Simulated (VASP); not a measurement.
# Mo7Ir8 (a cell with a defect) in VASP: further runs

Runs on Mo7Ir8 (a cell with a defect). Level: PBE. Tasks: single point.

All numbers are computed with VASP 6.6.1; they aren't measurements. Logs are shortened: lines on timing, memory, paths and dates and some standing lists are left out, and cuts for length are marked.

## (1) The crystal as given

The cell holds a defect, 15 atoms: a = 8.957 Å, b = 5.565 Å, c = 4.857 Å, α = 90.00°, β = 90.00°, γ = 90.00°.

## (2) Single point, PBE

File INCAR:

```
SYSTEM = Mo7Ir8
  PREC = Accurate
  ENCUT = 520
  EDIFF = 1E-6
  ISMEAR = 0
  SIGMA = 0.1
  LREAL = Auto
  LASPH = .True.
  NELM = 100
  ALGO = Fast
  ISIF = 2
  LWAVE = .False.
  LCHARG = .False.
  GGA = PE
  NBANDS = 98
```

File KPOINTS:

```
regular mesh
0
Gamma
  2 3 3
  0 0 0
```

File POSCAR:

```
Mo7Ir8
1.0
    8.9565220000      0.0000000000      0.0000000000
    0.0000000000      5.5652180000      0.0000000000
    0.0000000000      0.0000000000      4.8574310000
Ir Mo
8 7
Direct
    0.1254227925      0.2528168708      0.6722905585
    0.3851260567      0.2493131446      0.3186215100
    0.1254236857      0.7494098165      0.6787727916
    0.3708152562      0.7459614340      0.3254423995
    0.6254218993      0.2391827238      0.7239017909
    0.8657199748      0.2493124259      0.3186237746
    0.6254207828      0.7251638660      0.6532961559
    0.8800309986      0.7459598168      0.3254481639
    0.1254222342      0.0048643198      0.1809271197
    0.3709074795      0.0034517965      0.8320550513
    0.1254229041      0.4987164923      0.1766709604
    0.3762512949      0.5012378671      0.8423911734
    0.8799378821      0.0034519762      0.8320529926
    0.6254261420      0.8779009196      0.1376777148
    0.8745933969      0.5012367889      0.8423897324
```

Potentials or basis: VASP PAW PBE potentials, release 64 (Ir, Mo_sv).

Run with:

```bash
> cat potpaw_PBE.64/Ir/POTCAR potpaw_PBE.64/Mo_sv/POTCAR > POTCAR
> mpirun -np 1 vasp_std > vasp.out
```

OUTCAR:

```text
SYSTEM = Mo7Ir8
   PREC = Accurate
   ENCUT = 520
   EDIFF = 1E-6
   ISMEAR = 0
   LREAL = Auto
   LASPH = .True.
   NELM = 100
   ISIF = 2
   GGA = PE

 ion  position               nearest neighbor table
   1  0.125  0.253  0.672-  13 2.71  10 2.71   9 2.76   3 2.76  12 2.76  15 2.76  11 2.77   3 2.80
                            11 2.81   9 2.83   6 2.89   2 2.89
   2  0.385  0.249  0.319-  12 2.71  10 2.73   4 2.77   9 2.78  11 2.80   4 2.80  10 2.85   1 2.89
                            12 2.91   5 2.92  14 3.11
   3  0.125  0.749  0.679-  10 2.72  13 2.72  12 2.75  15 2.75   1 2.76   8 2.79   4 2.79  11 2.79
                             1 2.80   9 2.81  11 2.81   9 2.82
   4  0.371  0.746  0.325-  14 2.56  11 2.69  12 2.71   9 2.72   2 2.77   7 2.78   3 2.79  10 2.79
                             2 2.80  10 2.85  12 2.86
   5  0.625  0.239  0.724-  10 2.68  13 2.68   7 2.73  12 2.73  15 2.73  14 2.84   7 2.88   2 2.92
                             6 2.92
   6  0.866  0.249  0.319-  15 2.71  13 2.73   8 2.77   9 2.78  11 2.80   8 2.80  13 2.85   1 2.89
                            15 2.91   5 2.92  14 3.11
   7  0.625  0.725  0.653-  14 2.50  14 2.64  12 2.72  15 2.72   5 2.73   4 2.78   8 2.78   5 2.88
                            10 2.89  13 2.89
   8  0.880  0.746  0.325-  14 2.56  11 2.69  15 2.71   9 2.72   6 2.77   7 2.78   3 2.79  13 2.79
                             6 2.80  13 2.85  15 2.86
   9  0.125  0.005  0.181-   8 2.72   4 2.72  11 2.75   1 2.76  13 2.78  10 2.78   6 2.78   2 2.78
                             3 2.81  11 2.82   3 2.82   1 2.83
  10  0.371  0.003  0.832-   5 2.68   1 2.71   3 2.72   2 2.73  12 2.77   9 2.78   4 2.79  12 2.80
                            14 2.81   2 2.85   4 2.85   7 2.89
  11  0.125  0.499  0.177-   8 2.69   4 2.69   9 2.75   1 2.77  12 2.77  15 2.77   3 2.79   2 2.80
                             6 2.80   1 2.81   3 2.81   9 2.82
  12  0.376  0.501  0.842-   2 2.71   4 2.71   7 2.72   5 2.73   3 2.75   1 2.76  10 2.77  11 2.77
                            10 2.80   4 2.86   2 2.91  14 3.38
  13  0.880  0.003  0.832-   5 2.68   1 2.71   3 2.72   6 2.73  15 2.77   9 2.78   8 2.79  15 2.80
                            14 2.81   6 2.85   8 2.85   7 2.89
  14  0.625  0.878  0.138-   7 2.50   8 2.56   4 2.56   7 2.64  13 2.81  10 2.81   5 2.84   6 3.11
                             2 3.11  15 3.38  12 3.38
  15  0.875  0.501  0.842-   6 2.71   8 2.71   7 2.72   5 2.73   3 2.75   1 2.76  13 2.77  11 2.77
                            13 2.80   8 2.86   6 2.91  14 3.38

  LATTYP: Found a simple orthorhombic cell.
 ALAT       =     4.8574310000
 B/A-ratio  =     1.1457122088
 C/A-ratio  =     1.8438804380

  Lattice vectors:

 A1 = (   0.0000000000,   0.0000000000,  -4.8574310000)
 A2 = (   0.0000000000,   5.5652180000,   0.0000000000)
 A3 = (   8.9565220000,   0.0000000000,   0.0000000000)

[... 162 lines left out ...]
  Thomas-Fermi vector in A             =   2.572141
   LORBIT       =      0    0 simple, 1 ext, 2 COOP (PROOUT), +10 PAW based schemes
   GGA     = PE    functional components
   LHFCALC =     F    Hartree Fock is set to
   AEXX    =    0.0000 exact exchange contribution
   IVDW    =     0    specifies the selected vdW correction
   LEPSILON=     F    determine dielectric tensor
   LRPA    =     F    only Hartree local field effects (RPA)
 non-spin polarized calculation
 RMM-DIIS sequential band-by-band and
 Gauss-broadening in eV      SIGMA  =   0.10
  energy-cutoff  :      520.00
  volume of cell :      242.12
 maximum number of plane-waves:      6536
 NGX is ok and might be reduce to    70
   NGX = 33   NGY = 21   NGZ = 19

 number of electron     170.0000011 magnetization

 Free energy of the ion-electron system (eV)
  ---------------------------------------------------
  ext. energy  EPLUGINS =         0.00000000
  ---------------------------------------------------
  free energy    TOTEN  =      -148.83662352 eV

  energy without entropy =     -148.76915624  energy(sigma->0) =     -148.80288988

 E-fermi :   9.8443     XC(G=0): -13.1195

 val. band max:        9.8323490236   @ k =   0.5000   0.3333   0.3333
 cond. band min:       9.8511483734   @ k =   0.5000  -0.3333   0.3333
 fundamental gap:      0.0187993498
 Fermi energy:         9.8442950063

 k-point     1 :       0.0000    0.0000    0.0000
  band No.  band energies     occupation
      1     -51.4632      2.00000
      2     -51.2453      2.00000
      3     -51.2356      2.00000
      4     -51.1450      2.00000
      5     -51.1254      2.00000
      6     -51.1178      2.00000
[... 989 lines left out ...]
     96      11.4601      0.00000
     97      11.5807      0.00000
 [bands above 97 left out]

------------------------ aborting loop because EDIFF is reached ----------------------------------------

  FORCE on cell =-STRESS in cart. coord.  units (eV):
  Direction    XX          YY          ZZ          XY          YZ          ZX
  --------------------------------------------------------------------------------------
  -------------------------------------------------------------------------------------
  Total      -13.0132176    -10.1022809     -8.8740124      0.0000000     -0.9120549      0.0000000
  in kB      -86.1126704    -66.8500606    -58.7222106      0.0000000     -6.0353620      0.0000000
  external PRESSURE =     -70.5616472 kB  Pullay stress =       0.0000000 kB

 VOLUME and BASIS-vectors are now :
 -----------------------------------------------------------------------------
  energy-cutoff  :      520.00
  volume of cell :      242.12
      direct lattice vectors                 reciprocal lattice vectors
     8.956522000  0.000000000  0.000000000     0.111650482  0.000000000  0.000000000
     0.000000000  5.565218000  0.000000000     0.000000000  0.179687480  0.000000000
     0.000000000  0.000000000  4.857431000     0.000000000  0.000000000  0.205870140

 POSITION                                       TOTAL-FORCE (eV/Angst)
 -----------------------------------------------------------------------------------
      1.12335      1.40698      3.26560         0.000000     -0.052258     -0.018022
      3.44939      1.38748      1.54768        -0.026500     -0.100077     -0.011498
      1.12336      4.17063      3.29709         0.000000     -0.100463     -0.049030
      3.32122      4.15144      1.58081         0.159877     -0.139741     -0.021587
      5.60161      1.33110      3.51630         0.000000     -0.233658     -0.548743
      7.75384      1.38748      1.54769         0.026500     -0.100077     -0.011498
      5.60160      4.03570      3.17334         0.000000     -0.447846      0.456153
      7.88202      4.15143      1.58084        -0.159877     -0.139741     -0.021587
      1.12335      0.02707      0.87884         0.000000     -0.056359     -0.002750
      3.32204      0.01921      4.04165        -0.029756     -0.043053     -0.054898
      1.12335      2.77547      0.85817         0.000000     -0.075670     -0.057901
      3.36990      2.78950      4.09186         0.097244     -0.068493      0.054630
      7.88118      0.01921      4.04164         0.029756     -0.043053     -0.054898
      5.60164      4.88571      0.66876         0.000000      1.668981      0.286998
      7.83332      2.78949      4.09185        -0.097244     -0.068493      0.054630
 -----------------------------------------------------------------------------------
    total drift:                               -0.037303      0.000423      0.001636

  FREE ENERGIE OF THE ION-ELECTRON SYSTEM (eV)
  ---------------------------------------------------
  free  energy   TOTEN  =      -148.8366235211 eV

  energy  without entropy=     -148.7691562385  energy(sigma->0) =     -148.80288988
```

OSZICAR:

```text
N       E                     dE             d eps       ncg     rms          rms(c)
DAV:   1     0.239558818439E+04    0.23956E+04   -0.90284E+04  2032   0.178E+03
DAV:   2     0.211220590438E+02   -0.23745E+04   -0.23234E+04  1960   0.595E+02
DAV:   3    -0.147086340262E+03   -0.16821E+03   -0.15898E+03  2714   0.154E+02
[... 16 lines left out ...]
RMM:  20    -0.148836610450E+03   -0.95204E-05   -0.11373E-04  2269   0.131E-02    0.471E-03
RMM:  21    -0.148836617748E+03   -0.72983E-05   -0.72209E-05  1845   0.775E-03    0.321E-03
RMM:  22    -0.148836620655E+03   -0.29066E-05   -0.30883E-05  1676   0.591E-03    0.229E-03
RMM:  23    -0.148836622696E+03   -0.20416E-05   -0.20961E-05  1619   0.418E-03    0.158E-03
RMM:  24    -0.148836623521E+03   -0.82481E-06   -0.91452E-06  1479   0.332E-03
   1 F= -.14883662E+03 E0= -.14880289E+03  d E =-.674673E-01
```

stdout:

```text
POSCAR found type information on POSCAR IrMo
 POSCAR found :  2 types and      15 ions
 scaLAPACK will be used
 LDA part: xc-table for (Slater+PW92), standard interpolation
 POSCAR, INCAR and KPOINTS ok, starting setup
 FFT: planning ... GRIDC
 FFT: planning ... GRID_SOFT
 FFT: planning ... GRID
 WAVECAR not read
 entering main loop
```

It took 12 min on 1 thread of Intel Xeon 6975P-C (Granite Rapids), shared host; peak memory 0.41 GiB.

Results:

* Free energy: -148.8366 eV
* Pressure: -7.1 GPa
* Largest force: 1.693 eV/Å
* Band gap on the k mesh: none (metal or under the smearing width)

Forces in eV/Å, atoms in the order of the input:
```
Ir   0.000 -0.052 -0.018
Ir  -0.026 -0.100 -0.011
Ir   0.000 -0.100 -0.049
Ir   0.160 -0.140 -0.022
Ir   0.000 -0.234 -0.549
Ir   0.026 -0.100 -0.011
Ir   0.000 -0.448  0.456
Ir  -0.160 -0.140 -0.022
Mo   0.000 -0.056 -0.003
Mo  -0.030 -0.043 -0.055
Mo   0.000 -0.076 -0.058
Mo   0.097 -0.068  0.055
Mo   0.030 -0.043 -0.055
Mo   0.000  1.669  0.287
Mo  -0.097 -0.068  0.055
```

Levels at points of the mesh, in eV from the Fermi level:
```
           k point  band 83  band 84  band 85  band 86  band 87  band 88
(0.00, 0.00, 0.00)    -0.47    -0.32     0.03     0.07     0.47     0.52
(0.50, 0.00, 0.00)    -0.33    -0.26    -0.09    -0.06     0.33     0.47
```

Caveat: the k mesh is coarse (spacing up to 0.43 Å⁻¹), so the values aren't converged. The run has no spin-orbit coupling, so splittings on Ir are missing.

## (3) Single point, PBE

File INCAR:

```
ALGO = Fast
EDIFF = 1E-6
ENCUT = 520
GGA = PE
ISIF = 2
ISMEAR = 0
LASPH = True
LCHARG = False
LREAL = Auto
LWAVE = False
NBANDS = 98
NELM = 100
PREC = Accurate
SIGMA = 0.1
```

File KPOINTS:

```
k-points
0
Gamma
  2 3 3
```

File POSCAR:

```
Mo7Ir8
1.0
    8.9565220000      0.0000000000      0.0000000000
    0.0000000000      5.5652180000      0.0000000000
    0.0000000000      0.0000000000      4.8574310000
Ir Mo
8 7
Direct
    0.1254206711      0.2491494493      0.6727733240
    0.3769044502      0.2540863628      0.3216887692
    0.1254203362      0.7470792699      0.6727757944
    0.3769040036      0.7420945595      0.3216953571
    0.6254253604      0.2558149564      0.6703187343
    0.8739395716      0.2541048706      0.3216869164
    0.6254221226      0.7403005597      0.6703642316
    0.8739404648      0.7420747938      0.3216939160
    0.1254088362     -0.0018953435      0.1785071162
    0.3786726589     -0.0019073826      0.8316855144
    0.1254360789      0.4981346643      0.1663947465
    0.3753071784      0.4980902815      0.8414412886
    0.8721524940     -0.0019091795      0.8316550456
    0.6254491420      0.9980502112      0.1949975203
    0.8755408628      0.4980906408      0.8414274953
```

Potentials or basis: VASP PAW PBE potentials, release 64 (Ir, Mo_sv).

Run with:

```bash
> cat potpaw_PBE.64/Ir/POTCAR potpaw_PBE.64/Mo_sv/POTCAR > POTCAR
> mpirun -np 1 vasp_std > vasp.out
```

It took 8.2 min on 1 thread of Intel Xeon 6975P-C (Granite Rapids), shared host; peak memory 0.4 GiB.

It converged, with:

| Property | Result |
| --- | --- |
| Free energy | -149.6889 eV |
| Pressure | -8.8 GPa |
| Largest force | 0.015 eV/Å |
| Band gap on the k mesh | none (metal or under the smearing width) |

Forces on the atoms (eV/Å):
```
Ir   0.001 -0.001  0.014
Ir   0.001 -0.003 -0.006
Ir   0.001  0.001  0.015
Ir   0.003  0.004 -0.005
Ir  -0.001  0.003  0.012
Ir  -0.003 -0.003 -0.006
Ir  -0.001 -0.002  0.010
Ir  -0.003  0.005 -0.006
Mo   0.001  0.000 -0.006
Mo  -0.003 -0.001 -0.015
Mo  -0.001 -0.001  0.008
Mo   0.003  0.000 -0.002
Mo   0.004 -0.001 -0.014
Mo  -0.001  0.001  0.001
Mo  -0.003  0.000 -0.001
```

Stress tensor (GPa, compression positive):
```
-10.64   0.00   0.00
  0.00  -8.00   0.00
  0.00   0.00  -7.68
```

Levels at points of the mesh, in eV from the Fermi level:
```csv
k point,band 81,band 82,band 83,band 84,band 85,band 86,band 87,band 88,band 89,band 90
"(0.00, 0.00, 0.00)",-0.66,-0.36,-0.26,-0.19,-0.06,-0.03,0.63,0.77,0.91,0.96
"(0.50, 0.00, 0.00)",-0.51,-0.33,-0.33,-0.25,-0.23,0.25,0.56,0.65,0.84,0.99
```

Caveat: the k mesh is coarse (spacing up to 0.43 Å⁻¹), so the values aren't converged. The run has no spin-orbit coupling, so splittings on Ir are missing.
